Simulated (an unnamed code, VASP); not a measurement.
# VPt3 in two plane-wave programs, part 2 of 2

Aim: how closely do two programs agree when they are given the same cell, functional and k mesh?

VASP 6.6.1 and the unnamed code.

So far: The structure; VASP: relaxation of cell and atoms, PBEsol.

### Step 3. The unnamed code: relaxation of cell and atoms, PBEsol

Level of this step: the unnamed code beside VASP: Kohn-Sham DFT, plane waves, PBEsol (unnamed code).

The unnamed code runs on its default PAW (the set named soft_2) files.

The same cell, functional, mesh and smearing now go to the unnamed code, which takes its cutoff from its data sets.

The input, input.yaml:

```yaml
crystal:
  lattice:
    - [3.879, 0.0, 0.0]
    - [0.0, 3.879, 0.0]
    - [0.0, 0.0, 3.879]
  atoms:
    - { symbol: V, position: [0.0, 0.0, 0.0], spin: 2.0 }
    - { symbol: Pt, position: [0.0, 0.5, 0.5] }
    - { symbol: Pt, position: [0.5, 0.0, 0.5] }
    - { symbol: Pt, position: [0.5, 0.5, 0.0] }
hamiltonian:
  xc: pbesol
  pseudopotentials: { kind: paw }
magnetization:
  spin_polarized: true
kpoints:
  mp_grid: { grid: [6, 6, 6] }
scf:
  occupations: { method: fermi_dirac, width: 0.05 }
relax:
  f_tol: 0.01
  max_steps: 60
  cell: { stress_tol: 0.05 }
output:
  forces: true
  stress: true
  write_density: true
  write_potential: true
  elf: true
  volumetric_format: npy
```

Command:

```console
> dft run input.yaml --threads 4 --pin off --max-ram 9216MiB --backend cpu --events-out ev --progress --plain --runs-dir out
```

Numbers of over 12 decimals in the logs are rounded to 6 here.

The program printed:

```text
Engine: dft, aarch64-unknown-linux-gnu
Pseudopotentials: kind: paw
Pseudopotential: V, paw, valence charge 13, recommended cutoff 420 eV (normal), V.paw
Pseudopotential: Pt, paw, valence charge 18, recommended cutoff 420 eV (normal), Pt.paw
Functional definition: PBEsol
  exchange = pbesol_x
  correlation = pbesol_c
Crystal: 4 atoms, lattice volume = 58.366 Å³
Basis set: ecut = 420 eV, 1189 PW (Γ), exchange–correlation on 54×54×54 points (8 copies of the dense FFT grid, shifted against one another)
Bands: 42, of which v1, the nominal top of the filled ones, is band 34 counted from 1 (33 counted from 0)
Symmetry: 48 space group operations
Space group: Pm-3m (ITA 221), of the structure as read, at distance tolerance 3.9e-5 Å
Magnetic group: BNS 221.92 (UNI 1594), of the structure as read, at distance tolerance 3.9e-5 Å
k-points: 20 of 216
Non-local potential: V, projectors of the file, l = 0: 3, l = 1: 2, l = 2: 3, l = 3: 1
Non-local potential: Pt, projectors of the file, l = 0: 3, l = 1: 2, l = 2: 2, l = 3: 1
PAW form: soft (Blöchl's): semilocal exchange-correlation on the pseudo side does not see the compensation charge
PAW frozen core: V, regenerated for the run's functional, and the local potential with it (the file was generated under x = pbe(κ = 0.804, μ = 0.219515), c = pbe(β = 0.066725))
PAW frozen core: Pt, regenerated for the run's functional, and the local potential with it (the file was generated under x = pbe(κ = 0.804, μ = 0.219515), c = pbe(β = 0.066725))
PAW one-centre angular grid: V, 590 points (default); XC on 64 Gauss nodes
PAW one-centre angular grid: Pt, 590 points (default); XC on 64 Gauss nodes
Initial density: superposition of atomic densities (chi_scale 0.1, normalization cell, long waves kept (reshape's long-wave potential 0.00 eV rms))
Starting moments: Σ|m| = 2 μB on 1 of 4 sites
Initial wavefunctions: pseudopotential atomic-orbital guess
Functional: x = pbesol(κ = 0.804, μ = 0.123457), c = pbesol(β = 0.046)
SCF iter   1: F=—  HF=-40041.628157 eV  |F-HF|=—  |Δ(HF+E_count)|=         —  Δρ=8.28e-2 (↑8.28e-2 ↓8.02e-2)  dr2=2.33e1  dr2_m=2.45e-2  M=1.813 μB ∫|m|=2.085 μB  β_m=0.30  ethr=3.10e-3  ⟨swp⟩=5.5  Hψ=5335  notcnv=0  defer=4
Mixer restart at iter 1: flushing history
preconditioner: auto → Kerker (q_TF=auto, 2.792 Å⁻¹)  [metal: Δε(μ)=0.009 eV  Ē_g=7.286 eV  σ=0.050 eV  W_gap=0.04  n_scr=18 (ndim 8)  ℏωp=28.8 eV  f_vac=0.000  D(μ)=3.67/eV (n_scr^D=32)]
spin=Collinear: Kerker preconditioning applied to the charge; magnetization (m = ρ↑ − ρ↓) channel mixes plain (no charge-response kernel on spin).
SCF iter   2: F=—  HF=-40039.985423 eV  |F-HF|=—  |Δ(HF+E_count)|=    1.64e0  Δρ=4.92e-2 (↑4.92e-2 ↓4.62e-2)  dr2=8.44e0  dr2_m=1.70e-2  M=1.650 μB ∫|m|=2.093 μB  β_m=0.49  ethr=3.10e-3  ⟨swp⟩=2.0  Hψ=2910  notcnv=0  defer=43
SCF iter   3: F=—  HF=-40038.443989 eV  |F-HF|=—  |Δ(HF+E_count)|=    1.54e0  Δρ=1.43e-2 (↑1.43e-2 ↓1.01e-2)  dr2=1.93e-1  dr2_m=2.23e-2  M=1.386 μB ∫|m|=2.065 μB  β_m=0.72  ethr=3.10e-3  ⟨swp⟩=2.8  Hψ=3045  notcnv=0  defer=43
SCF iter   4: F=—  HF=-40038.550976 eV  |F-HF|=—  |Δ(HF+E_count)|=         —  Δρ=1.50e-2 (↑1.50e-2 ↓4.11e-3)  dr2=9.30e-2  dr2_m=4.24e-2  M=1.251 μB ∫|m|=1.722 μB  β_m=0.72  ethr=2.88e-4  ⟨swp⟩=2.0  Hψ=3104  notcnv=0  defer=45
Mixer restart at iter 4: flushing history
SCF iter   5: F=—  HF=-40038.557314 eV  |F-HF|=—  |Δ(HF+E_count)|=   6.34e-3  Δρ=1.97e-3 (↑1.79e-3 ↓1.97e-3)  dr2=4.04e-3  dr2_m=5.28e-4  M=1.272 μB ∫|m|=1.745 μB  β_m=0.73  ethr=1.39e-4  ⟨swp⟩=2.3  Hψ=3221  notcnv=0  defer=45
SCF iter   6: F=—  HF=-40038.554664 eV  |F-HF|=—  |Δ(HF+E_count)|=   2.65e-3  Δρ=1.75e-3 (↑1.75e-3 ↓7.45e-4)  dr2=2.48e-3  dr2_m=5.09e-4  M=1.266 μB ∫|m|=1.714 μB  β_m=0.83  ethr=6.04e-6  ⟨swp⟩=2.0  Hψ=2943  notcnv=0  defer=45
SCF iter   7: F=—  HF=-40038.554059 eV  |F-HF|=—  |Δ(HF+E_count)|=   6.05e-4  Δρ=1.17e-3 (↑1.17e-3 ↓3.52e-4)  dr2=1.50e-3  dr2_m=1.37e-4  M=1.274 μB ∫|m|=1.720 μB  β_m=0.91  ethr=3.71e-6  ⟨swp⟩=2.0  Hψ=3073  notcnv=0  defer=45
SCF iter   8: F=—  HF=-40038.554263 eV  |F-HF|=—  |Δ(HF+E_count)|=   2.04e-4  Δρ=7.42e-4 (↑7.42e-4 ↓1.80e-4)  dr2=6.59e-4  dr2_m=4.91e-5  M=1.274 μB ∫|m|=1.719 μB  β_m=0.96  ethr=2.24e-6  ⟨swp⟩=1.1  Hψ=1695  notcnv=0  defer=45
SCF iter   9: F=—  HF=-40038.554198 eV  |F-HF|=—  |Δ(HF+E_count)|=   6.52e-5  Δρ=8.16e-5 (↑8.16e-5 ↓5.73e-5)  dr2=8.11e-6  dr2_m=1.27e-6  M=1.272 μB ∫|m|=1.711 μB  β_m=0.95  ethr=9.84e-7  ⟨swp⟩=2.0  Hψ=2278  notcnv=0  defer=45
SCF iter  10: F=—  HF=-40038.554197 eV  |F-HF|=—  |Δ(HF+E_count)|=   8.61e-7  Δρ=3.26e-5 (↑3.26e-5 ↓1.28e-5)  dr2=9.89e-7  dr2_m=1.34e-7  M=1.272 μB ∫|m|=1.710 μB  β_m=0.97  ethr=1.21e-8  ⟨swp⟩=2.0  Hψ=2331  notcnv=0  defer=45
SCF iter  11: F=—  HF=-40038.554197 eV  |F-HF|=—  |Δ(HF+E_count)|=   1.82e-7  Δρ=3.35e-6 (↑2.67e-6 ↓3.35e-6)  dr2=1.31e-8  dr2_m=2.00e-9  M=1.272 μB ∫|m|=1.710 μB  β_m=0.99  ethr=1.48e-9  ⟨swp⟩=2.1  Hψ=2339  notcnv=0  defer=45
SCF iter  12: F=-40038.554197 eV  HF=-40038.554197 eV  |F-HF|=3.64e-11  |Δ(HF+E_count)|=   1.56e-9  Δρ=5.72e-7 (↑5.72e-7 ↓5.03e-7)  dr2=2.24e-10  dr2_m=8.67e-11  M=1.272 μB ∫|m|=1.710 μB  ethr=1.95e-11  ⟨swp⟩=4.3  Hψ=8104  notcnv=0
SCF 1 converged in 12 iterations: F = -40038.554197 eV  dr2 = 2.24e-10
  greatest PAW one-centre occupation: 1.000 electrons in one spin orbital (limit 2), on the Pt atom at site 1 (counted from 0), in its partial waves of l = 0
relax step   1: F+E_penalty+E_count = -40038.55419721 eV  Δ(F+E_penalty+E_count) = +0.000e0 eV  max|allowed force component| = 3.660e-28 eV/Å  Δτ_max = 0.0000 Å  P = -1.966 GPa  Ω = 58.366 Å³  (12 SCF iters, dr2 threshold 1.00e-7 eV, accepted)
[...]
relax step   2: F+E_penalty+E_count = -40038.55158293 eV  Δ(F+E_penalty+E_count) = +2.614e-3 eV  max|allowed force component| = 1.466e-29 eV/Å  Δτ_max = 0.0000 Å  P = +2.999 GPa  Ω = 57.325 Å³  energy of the carried Pulay correction = +4.484e-4 eV  (9 SCF iters, dr2 threshold 4.00e-7 eV, rejected (line search))
[...]
relax step   3: F+E_penalty+E_count = -40038.55700857 eV  Δ(F+E_penalty+E_count) = -2.811e-3 eV  max|allowed force component| = 1.256e-29 eV/Å  Δτ_max = 0.0000 Å  P = -0.044 GPa  Ω = 57.949 Å³  energy of the carried Pulay correction = +1.785e-4 eV  (11 SCF iters, accepted)
[...]
relax step   4: F+E_penalty+E_count = -40038.55687883 eV  Δ(F+E_penalty+E_count) = +1.297e-4 eV  max|allowed force component| = 2.215e-29 eV/Å  Δτ_max = 0.0000 Å  P = -0.044 GPa  Ω = 57.949 Å³  stress off target by 4.38e-2 GPa  SCF on the basis re-selected at this cell (its energy is not comparable with the rows above)  (7 SCF iters)
basis re-selected at this cell: Δ(F+E_penalty+E_count) = +1.297e-4 eV, ΔP = -0.000 GPa vs the last step (what re-selecting the basis moved, of the pressure what is left beyond the Pulay correction that the steps carried, after the strain that the cell walked since its last selection, with what the two solves' SCF thresholds leave and, on support functions, any second-order correction that the steps lacked; it is no m [...]
SCF converged after 7 iterations
Magnetization: 1.2725 μB (34.1362 up, 32.8638 down)
Absolute magnetization: 1.6964 μB (∫|ρ↑−ρ↓|, with the PAW one-centre terms)
Spin contamination: 0.1173 ħ² per cell (⟨S²⟩ above its minimum at these occupations)
Per-site moments (μB) at R_I (Å): [(1.347433, 1.128733), (-0.062684, 1.128733), (-0.062684, 1.128733), (-0.062684, 1.128733)]
Free energy (F): -40038.556879 eV
Harris-Foulkes:  -40038.556879 eV  (|F-HF|=2.91e-11)
Internal energy: -40038.517110 eV  (E = F + TS)
E sigma→0 (E₀):  -40038.536994 eV
Entropy (-TS):   -0.039769 eV (-9.942 meV/atom)
Fermi energy:    22.518590 eV
--- Per-component energies (eV) ---
  E_band       = -539.054767
  E_kinetic    = 2251.157751
  E_local      = -5299.347545  (includes V_loc(G=0)·N_el)
  E_nonlocal   = 561.981233
  E_hartree    = 2046.051466
  E_xc         = -912.799121
  E_vxc        = -1075.102592  (∫ρ·V_xc dr)
  E_paw        = -29034.750680  (= ΣΔE_a)
  E_vpaw       = -1069.847329  (= ΣTr[D̂ρ^β])
  E_aug_tail   = 0.000759  (compensation charges beyond the density's cutoff)
  E_ewald      = -9651.821595
  E_core_change = 1.010623  (= ΣΔE_core)
  E_smearing   = -0.039769  (= −TS)
  E_closure    = 0.000000  (closes the sum)
  Σ components = -40038.556879   (vs F -40038.556879, Δ=0.00e0)
--- Forces (eV/Å), atoms counted from 1 ---
  atom   1  V      0.00000000     0.00000000     0.00000000
  atom   2  Pt     0.00000000    -0.00000000     0.00000000
  atom   3  Pt     0.00000000     0.00000000     0.00000000
  atom   4  Pt    -0.00000000    -0.00000000    -0.00000000
  max |Σ_I F_I| component: 2.92e-29 eV/Å
--- Stress (GPa, compression-positive) ---
       -0.043795       0.000000       0.000000
        0.000000      -0.043795       0.000000
        0.000000       0.000000      -0.043795
  P = ⅓ Tr σ = -0.0438 GPa (-0.438 kbar)
--- Band table (eV; the first three rows and the last of 40) ---
  k-point 0 ↑: bands = [... 30 lower, 22.8532, 22.8532, 23.2975, 23.2975, 23.9077, 23.9077, 23.9077, 24.1624, ... 4 higher]
  k-point 1 ↑: bands = [... 30 lower, 21.9621, 22.5356, 22.8542, 23.1427, 23.1645, 23.1850, 23.1850, 23.9056, ... 4 higher]
  k-point 2 ↑: bands = [... 30 lower, 20.8649, 21.3408, 22.3426, 22.3426, 22.5206, 22.8562, 22.8581, 23.9021, ... 4 higher]
  k-point 19 ↓: bands = [... 30 lower, 21.9946, 21.9946, 22.3260, 22.3260, 22.3260, 24.0435, 24.0435, 24.0435, ... 4 higher]
--- Relaxed structure (3 steps of the walk, 2 accepted, 1 SCFs on fresh bases) ---
  F+E_penalty+E_count = -40038.55687883 eV   max|allowed force component| = 2.215e-29 eV/Å   (the final SCF, on the basis selected at the relaxed cell)
  cell:  # Å, volume = 57.9491 Å³
    - [3.869744, 0, 0.0]
    - [0, 3.869744, 0.0]
    - [0.0, 0.0, 3.869744]
  atoms:
    - { symbol: V, position: [0, 0, 0.0] }
    - { symbol: Pt, position: [0, 0.5, 0.5] }
    - { symbol: Pt, position: [0.5, 0, 0.5] }
    - { symbol: Pt, position: [0.5, 0.5, 0] }
```

Wall time 8.5 s (4 threads of Arm Neoverse V1, shared host); peak memory 0.41 GiB.

### Step 4. Comparison

Known differences besides the potentials themselves: both relaxations stop at a tolerance, which leaves soft axes loose, and VASP keeps its plane-wave basis; the data sets hold 67 valence electrons in the unnamed code (default PAW (the set named soft_2) files) and 43 in VASP; the cutoff is 420 eV in the unnamed code and 520 eV in VASP; the unnamed code makes its cores anew for this functional, VASP keeps those of its PBE data sets; the unnamed code adds a Pulay correction to the stress that steers its cell, VASP none; site moments are counted in spheres of each program's own size. Total energies have different zeros and are not compared.

Both answers:

```csv
quantity,unnamed code,VASP,difference
volume (Å³),57.95,57.89,+0.10 %
"edge a after relaxation, in the typed setting (Å)",3.870,3.869,+0.03 %
total moment (μB),1.27,1.27,0.00
moment on V1 (μB),1.35,1.37,-0.02
moment on Pt2 (μB),-0.06,-0.07,+0.01
moment on Pt3 (μB),-0.06,-0.07,+0.01
moment on Pt4 (μB),-0.06,-0.07,+0.01
```

The walks stopped with -0.04 GPa left in the unnamed code and 0.03 GPa in VASP; each walk ends within a tolerance, so the volume difference is uncertain by about these residues over the bulk modulus, most in soft cells.

### Step 5. Summary of results

* difference in volume (relaxation of cell and atoms, PBEsol): 0.098 %

What this shows: The difference in volume is 0.098 % (relaxation of cell and atoms, PBEsol), within the 1.2 % picked in this series as the mark of a large difference, as far as the stopping tolerances let one tell. How closely two codes agree says nothing of how well the functional describes the real material.

[Lines on the potential files, build, host, timing and source positions are cut from VASP's logs without a mark.]

[Logs are printed without paths, hosts, clocks, repeated set-up lines and the standing remarks that a program may print on its own settings, such as how far it seeks lower states.]

[Hosts, paths, dates, database ids (printed as entryN), source tags and the programs' standing remarks are cut or masked in the printed files.]
